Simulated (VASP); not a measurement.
# Ta3Ru2 (Cm) in VASP: further runs, part 2 of 2

VASP 6.6.1.

### Step 3. Single point, PBEsol (the part above a cut slid along it)

The input, INCAR:

```
  PREC = Accurate
  ENCUT = 500
  EDIFF = 1E-6
  ISMEAR = 0
  SIGMA = 0.15
  LREAL = False
  LASPH = True
  NELM = 120
  ALGO = Normal
  ISIF = 2
  LWAVE = False
  LCHARG = False
  GGA = PS
  NBANDS = 72
  GGA_COMPAT = False
```

The input, KPOINTS:

```
regular mesh
0
Gamma
  12 12 3
```

The input, POSCAR:

```
Ta3Ru2
1.0
   -3.1889496264      0.0000000000      0.0000000000
    0.0000000000     -3.1889496264      0.0000000000
   -0.2656395039      0.2656395039     15.6359032188
Ta Ru
6 4
Direct
    0.9297942437      0.0702057563      0.8428061979
    0.9956355963      0.0043644037      0.0523938021
    0.9789790432      1.0210209568      0.2523524220
    0.9627149200      1.0372850800      0.4476000000
    0.9464507968      1.0535492032      0.6428475780
    0.4210649200      0.5789350800      0.9476000000
    0.4869744810      0.5130255190      0.1563687761
    0.4708290105      0.5291709895      0.3501919502
    0.4546008295      0.5453991705      0.5450080498
    0.4384553590      0.5615446410      0.7388312239
```

Potentials or basis: VASP PAW PBE potentials, release 64 (Ta_pv, Ru_pv).

Run with:

```console
> cat potpaw_PBE.64/Ta_pv/POTCAR potpaw_PBE.64/Ru_pv/POTCAR > POTCAR
> mpirun -np 1 vasp_std > vasp.out
```

OUTCAR:

```text
PREC = Accurate
   ENCUT = 500
   EDIFF = 1E-6
   ISMEAR = 0
   LREAL = False
   LASPH = True
   NELM = 120
   ISIF = 2
   GGA = PS

 ion  position               nearest neighbor table
   1  0.930  0.070  0.843-  10 2.78  10 2.78  10 2.78  10 2.78   6 2.79   6 2.79   6 2.79   6 2.79
                             5 3.13   2 3.30
   2  0.996  0.004  0.052-   6 2.49   7 2.78   7 2.78   7 2.78   7 2.78   6 2.81   6 2.81   6 3.10
                             3 3.13   1 3.30
   3  0.979  0.021  0.252-   7 2.71   7 2.71   7 2.71   7 2.71   8 2.72   8 2.72   8 2.72   8 2.72
                             4 3.05   2 3.13
   4  0.963  0.037  0.448-   8 2.72   9 2.72   9 2.72   8 2.72   8 2.72   9 2.72   9 2.72   8 2.72
                             5 3.05   3 3.05
   5  0.946  0.054  0.643-  10 2.71  10 2.71  10 2.71  10 2.71   9 2.72   9 2.72   9 2.72   9 2.72
                             4 3.05   1 3.13
   6  0.421  0.579  0.948-   2 2.49   1 2.79   1 2.79   1 2.79   1 2.79   2 2.81   2 2.81   2 3.10
                            10 3.26   7 3.29
   7  0.487  0.513  0.156-   3 2.71   3 2.71   3 2.71   3 2.71   2 2.78   2 2.78   2 2.78   2 2.78
                             8 3.03   6 3.29
[... 2014 lines left out ...]
     72      10.6581      0.00000

 [... further k-points ...]

------------------------ aborting loop because EDIFF is reached ----------------------------------------

  FORCE on cell =-STRESS in cart. coord.  units (eV):
  Direction    XX          YY          ZZ          XY          YZ          ZX
  --------------------------------------------------------------------------------------
  -------------------------------------------------------------------------------------
  Total        0.6581227      0.6581227      1.7511022     -0.4631715     -2.2340046      2.2340057
  in kB        6.6313074      6.6313074     17.6442735     -4.6669607    -22.5100448     22.5100552
  external PRESSURE =      10.3022961 kB  Pullay stress =       0.0000000 kB

 VOLUME and BASIS-vectors are now :
 -----------------------------------------------------------------------------
  energy-cutoff  :      500.00
  volume of cell :      159.01
      direct lattice vectors                 reciprocal lattice vectors
    -3.188949626  0.000000000  0.000000000    -0.313582877  0.000000000 -0.005327482
     0.000000000 -3.188949626  0.000000000     0.000000000 -0.313582877  0.005327482
    -0.265639504  0.265639504 15.635903219     0.000000000  0.000000000  0.063955372

 POSITION                                       TOTAL-FORCE (eV/Angst)
 -----------------------------------------------------------------------------------
     -3.18895     -0.00000     13.17804         0.268485     -0.268485     -0.097540
     -3.18895      0.00000      0.81922         1.576480     -1.576480      0.843181
     -3.18895     -0.00000      3.94576        -0.027647      0.027647     -0.039294
     -3.18895      0.00000      6.99863         0.005516     -0.005516     -0.011084
     -3.18895      0.00000     10.05150         0.011851     -0.011851      0.013516
     -1.59447     -1.59447     14.81658        -1.908421      1.908421     -0.841630
     -1.59447     -1.59447      2.44497         0.104564     -0.104564      0.061783
     -1.59447     -1.59447      5.47557        -0.018900      0.018900      0.010505
     -1.59447     -1.59447      8.52169        -0.014053      0.014053     -0.016659
     -1.59447     -1.59447     11.55229         0.002125     -0.002125      0.077221
 -----------------------------------------------------------------------------------
    total drift:                               -0.000066      0.000066      0.000544

  FREE ENERGIE OF THE ION-ELECTRON SYSTEM (eV)
  ---------------------------------------------------
  free  energy   TOTEN  =      -118.2172049921 eV

  energy  without entropy=     -118.1125811957  energy(sigma->0) =     -118.16489309
```

stdout:

```text
POSCAR found type information on POSCAR TaRu
 POSCAR found :  2 types and      10 ions
 scaLAPACK will be used
 -----------------------------------------------------------------------------
|                                                                             |
|                                                                             |
|     You enforced a specific xc type in the INCAR file but a different       |
|     I HOPE YOU KNOW WHAT YOU ARE DOING!                                     |
|                                                                             |
 -----------------------------------------------------------------------------

 LDA part: xc-table for (Slater+PW92), standard interpolation
 POSCAR, INCAR and KPOINTS ok, starting setup
 FFT: planning ... GRIDC
 FFT: planning ... GRID_SOFT
 FFT: planning ... GRID
 WAVECAR not read
 entering main loop
```

It took 57 min on 1 thread of Oxide Virtual Turin-like, shared host; peak memory 0.87 GiB.

What came out:

* Free energy: -118.2172 eV
* Pressure: 1.0 GPa
* Largest force: 2.827 eV/Å
* Band gap on the k mesh: zero (bands 61 and 62 overlap by 0.57 eV)

Forces in eV/Å, atoms in the order of the input:
```
Ta   0.268 -0.268 -0.098
Ta   1.576 -1.576  0.843
Ta  -0.028  0.028 -0.039
Ta   0.006 -0.006 -0.011
Ta   0.012 -0.012  0.014
Ta  -1.908  1.908 -0.842
Ru   0.105 -0.105  0.062
Ru  -0.019  0.019  0.011
Ru  -0.014  0.014 -0.017
Ru   0.002 -0.002  0.077
```

Caveat: the cell differs from its parent crystal (the part above a cut slid along it); the PAW data sets were made with another functional, which shifts forces and pressure a little; spin-orbit coupling is left out, which moves the levels of the heavy elements.

### Step 4. Single point, PBEsol (the part above a cut slid along it)

The input, INCAR:

```
SYSTEM = Ta3Ru2
PREC     = Accurate       ! precision mode
ENCUT    = 500            ! plane-wave cutoff, eV
EDIFF    = 1E-6           ! SCF threshold, eV
ISMEAR   = 0              ! smearing method
SIGMA    = 0.15           ! smearing width, eV
LREAL    = .FALSE.        ! projectors in reciprocal space
LASPH    = .TRUE.         ! aspherical terms in the spheres
NELM     = 120            ! most SCF steps
ALGO     = Normal         ! electronic algorithm
ISIF     = 2              ! what is computed and relaxed
LWAVE    = .FALSE.        ! write WAVECAR
LCHARG   = .FALSE.        ! write CHGCAR
GGA      = PS             ! functional
NBANDS   = 72             ! bands
GGA_COMPAT= .FALSE.
```

The input, KPOINTS:

```
Automatic mesh
0
G
  12 12 3
  0 0 0
```

The input, POSCAR:

```
Ta3Ru2
1.0
   -3.1889496264      0.0000000000      0.0000000000
    0.0000000000     -3.1889496264      0.0000000000
   -0.5315979027      0.5315979027     15.6359032188
Ta Ru
6 4
Direct
    0.8595042068      0.1404957932      0.8428061979
    0.9912659532      0.0087340468      0.0523938021
    0.9579328513      1.0420671487      0.2523524220
    0.9253850800      1.0746149200      0.4476000000
    0.8928373087      1.1071626913      0.6428475780
    0.3420350800      0.6579649200      0.9476000000
    0.4739333250      0.5260666750      0.1563687761
    0.4416230019      0.5583769981      0.3501919502
    0.4091471581      0.5908528419      0.5450080498
    0.3768368350      0.6231631650      0.7388312239
```

Run with:

```console
> cat potpaw_PBE.64/Ta_pv/POTCAR potpaw_PBE.64/Ru_pv/POTCAR > POTCAR
> mpirun -np 1 vasp_std > vasp.out
```

Run time: 34 min. Hardware: 1 thread of Oxide Virtual Turin-like, shared host; peak memory 0.88 GiB.

The run converged. Its results:

```yaml
Free_energy: -116.7415 eV
Pressure: 3.7 GPa
Largest_force: 7.271 eV/Å
Band_gap_on_the_k_mesh: zero (bands 61 and 62 overlap by 0.52 eV)
```

Forces on the atoms (eV/Å):
```
Ta   0.419 -0.419 -0.587
Ta   3.909 -3.909  3.957
Ta  -0.059  0.059 -0.080
Ta   0.008 -0.008 -0.063
Ta   0.012 -0.012  0.105
Ta  -4.421  4.421 -3.711
Ru   0.134 -0.134  0.229
Ru  -0.017  0.017 -0.006
Ru  -0.037  0.037 -0.008
Ru   0.052 -0.052  0.163
```

Stress tensor (GPa, compression positive):
```
 1.94 -1.97  5.73
-1.97  1.94 -5.73
 5.73 -5.73  7.08
```

Levels at points of the mesh, in eV from the Fermi level:
| k point | band 57 | band 58 | band 59 | band 60 | band 61 | band 62 | band 63 | band 64 | band 65 | band 66 |
| --- | --- | --- | --- | --- | --- | --- | --- | --- | --- | --- |
| (0.00, 0.00, 0.00) | -1.80 | -1.53 | -1.47 | -0.62 | -0.31 | 0.08 | 0.22 | 0.27 | 0.67 | 0.72 |
| (0.50, 0.00, 0.00) | -0.81 | -0.67 | -0.34 | -0.09 | -0.06 | -0.01 | 0.11 | 0.16 | 0.19 | 0.35 |
| (0.50, 0.50, 0.00) | -0.46 | -0.40 | -0.36 | -0.30 | -0.27 | -0.21 | -0.18 | -0.06 | 0.08 | 0.19 |

Caveat: the cell differs from its parent crystal (the part above a cut slid along it); the stress differs along the axes, from 2 to 7 GPa; the PAW data sets were made with another functional, which shifts forces and pressure a little; spin-orbit coupling is left out, which moves the levels of the heavy elements.

### Step 5. Overview

```tsv
cell	gap on the mesh (eV)	pressure (GPa)	largest force (eV/Å)
a = 3.189, b = 3.189, c = 15.676 Å, angles 92.9, 87.1, 90.0°, 10 atoms	none	8.5	14.07
a = 3.189, b = 3.189, c = 15.640 Å, angles 91.0, 89.0, 90.0°, 10 atoms	none	1.0	2.83
a = 3.189, b = 3.189, c = 15.654 Å, angles 91.9, 88.1, 90.0°, 10 atoms	none	3.7	7.27
```

Alike in all rows: task single point; level PBEsol; potentials or basis VASP PAW PBE potentials, release 64 (Ta_pv, Ru_pv); no spin polarisation; k mesh 12 × 12 × 3; cutoff (eV) 500; smearing gaussian 0.15 eV.

Caveats: the PAW data sets were made with another functional, which shifts forces and pressure a little; spin-orbit coupling is left out, which moves the levels of the heavy elements; atoms lie so close that the PAW spheres overlap strongly, which falsifies energies and pressures (at least some runs); the stress differs along the axes, from 3 to 19 GPa (at least some runs); the stress differs along the axes, from 2 to 7 GPa (at least some runs).

Absolute energies hang on the potentials; compare differences alone.
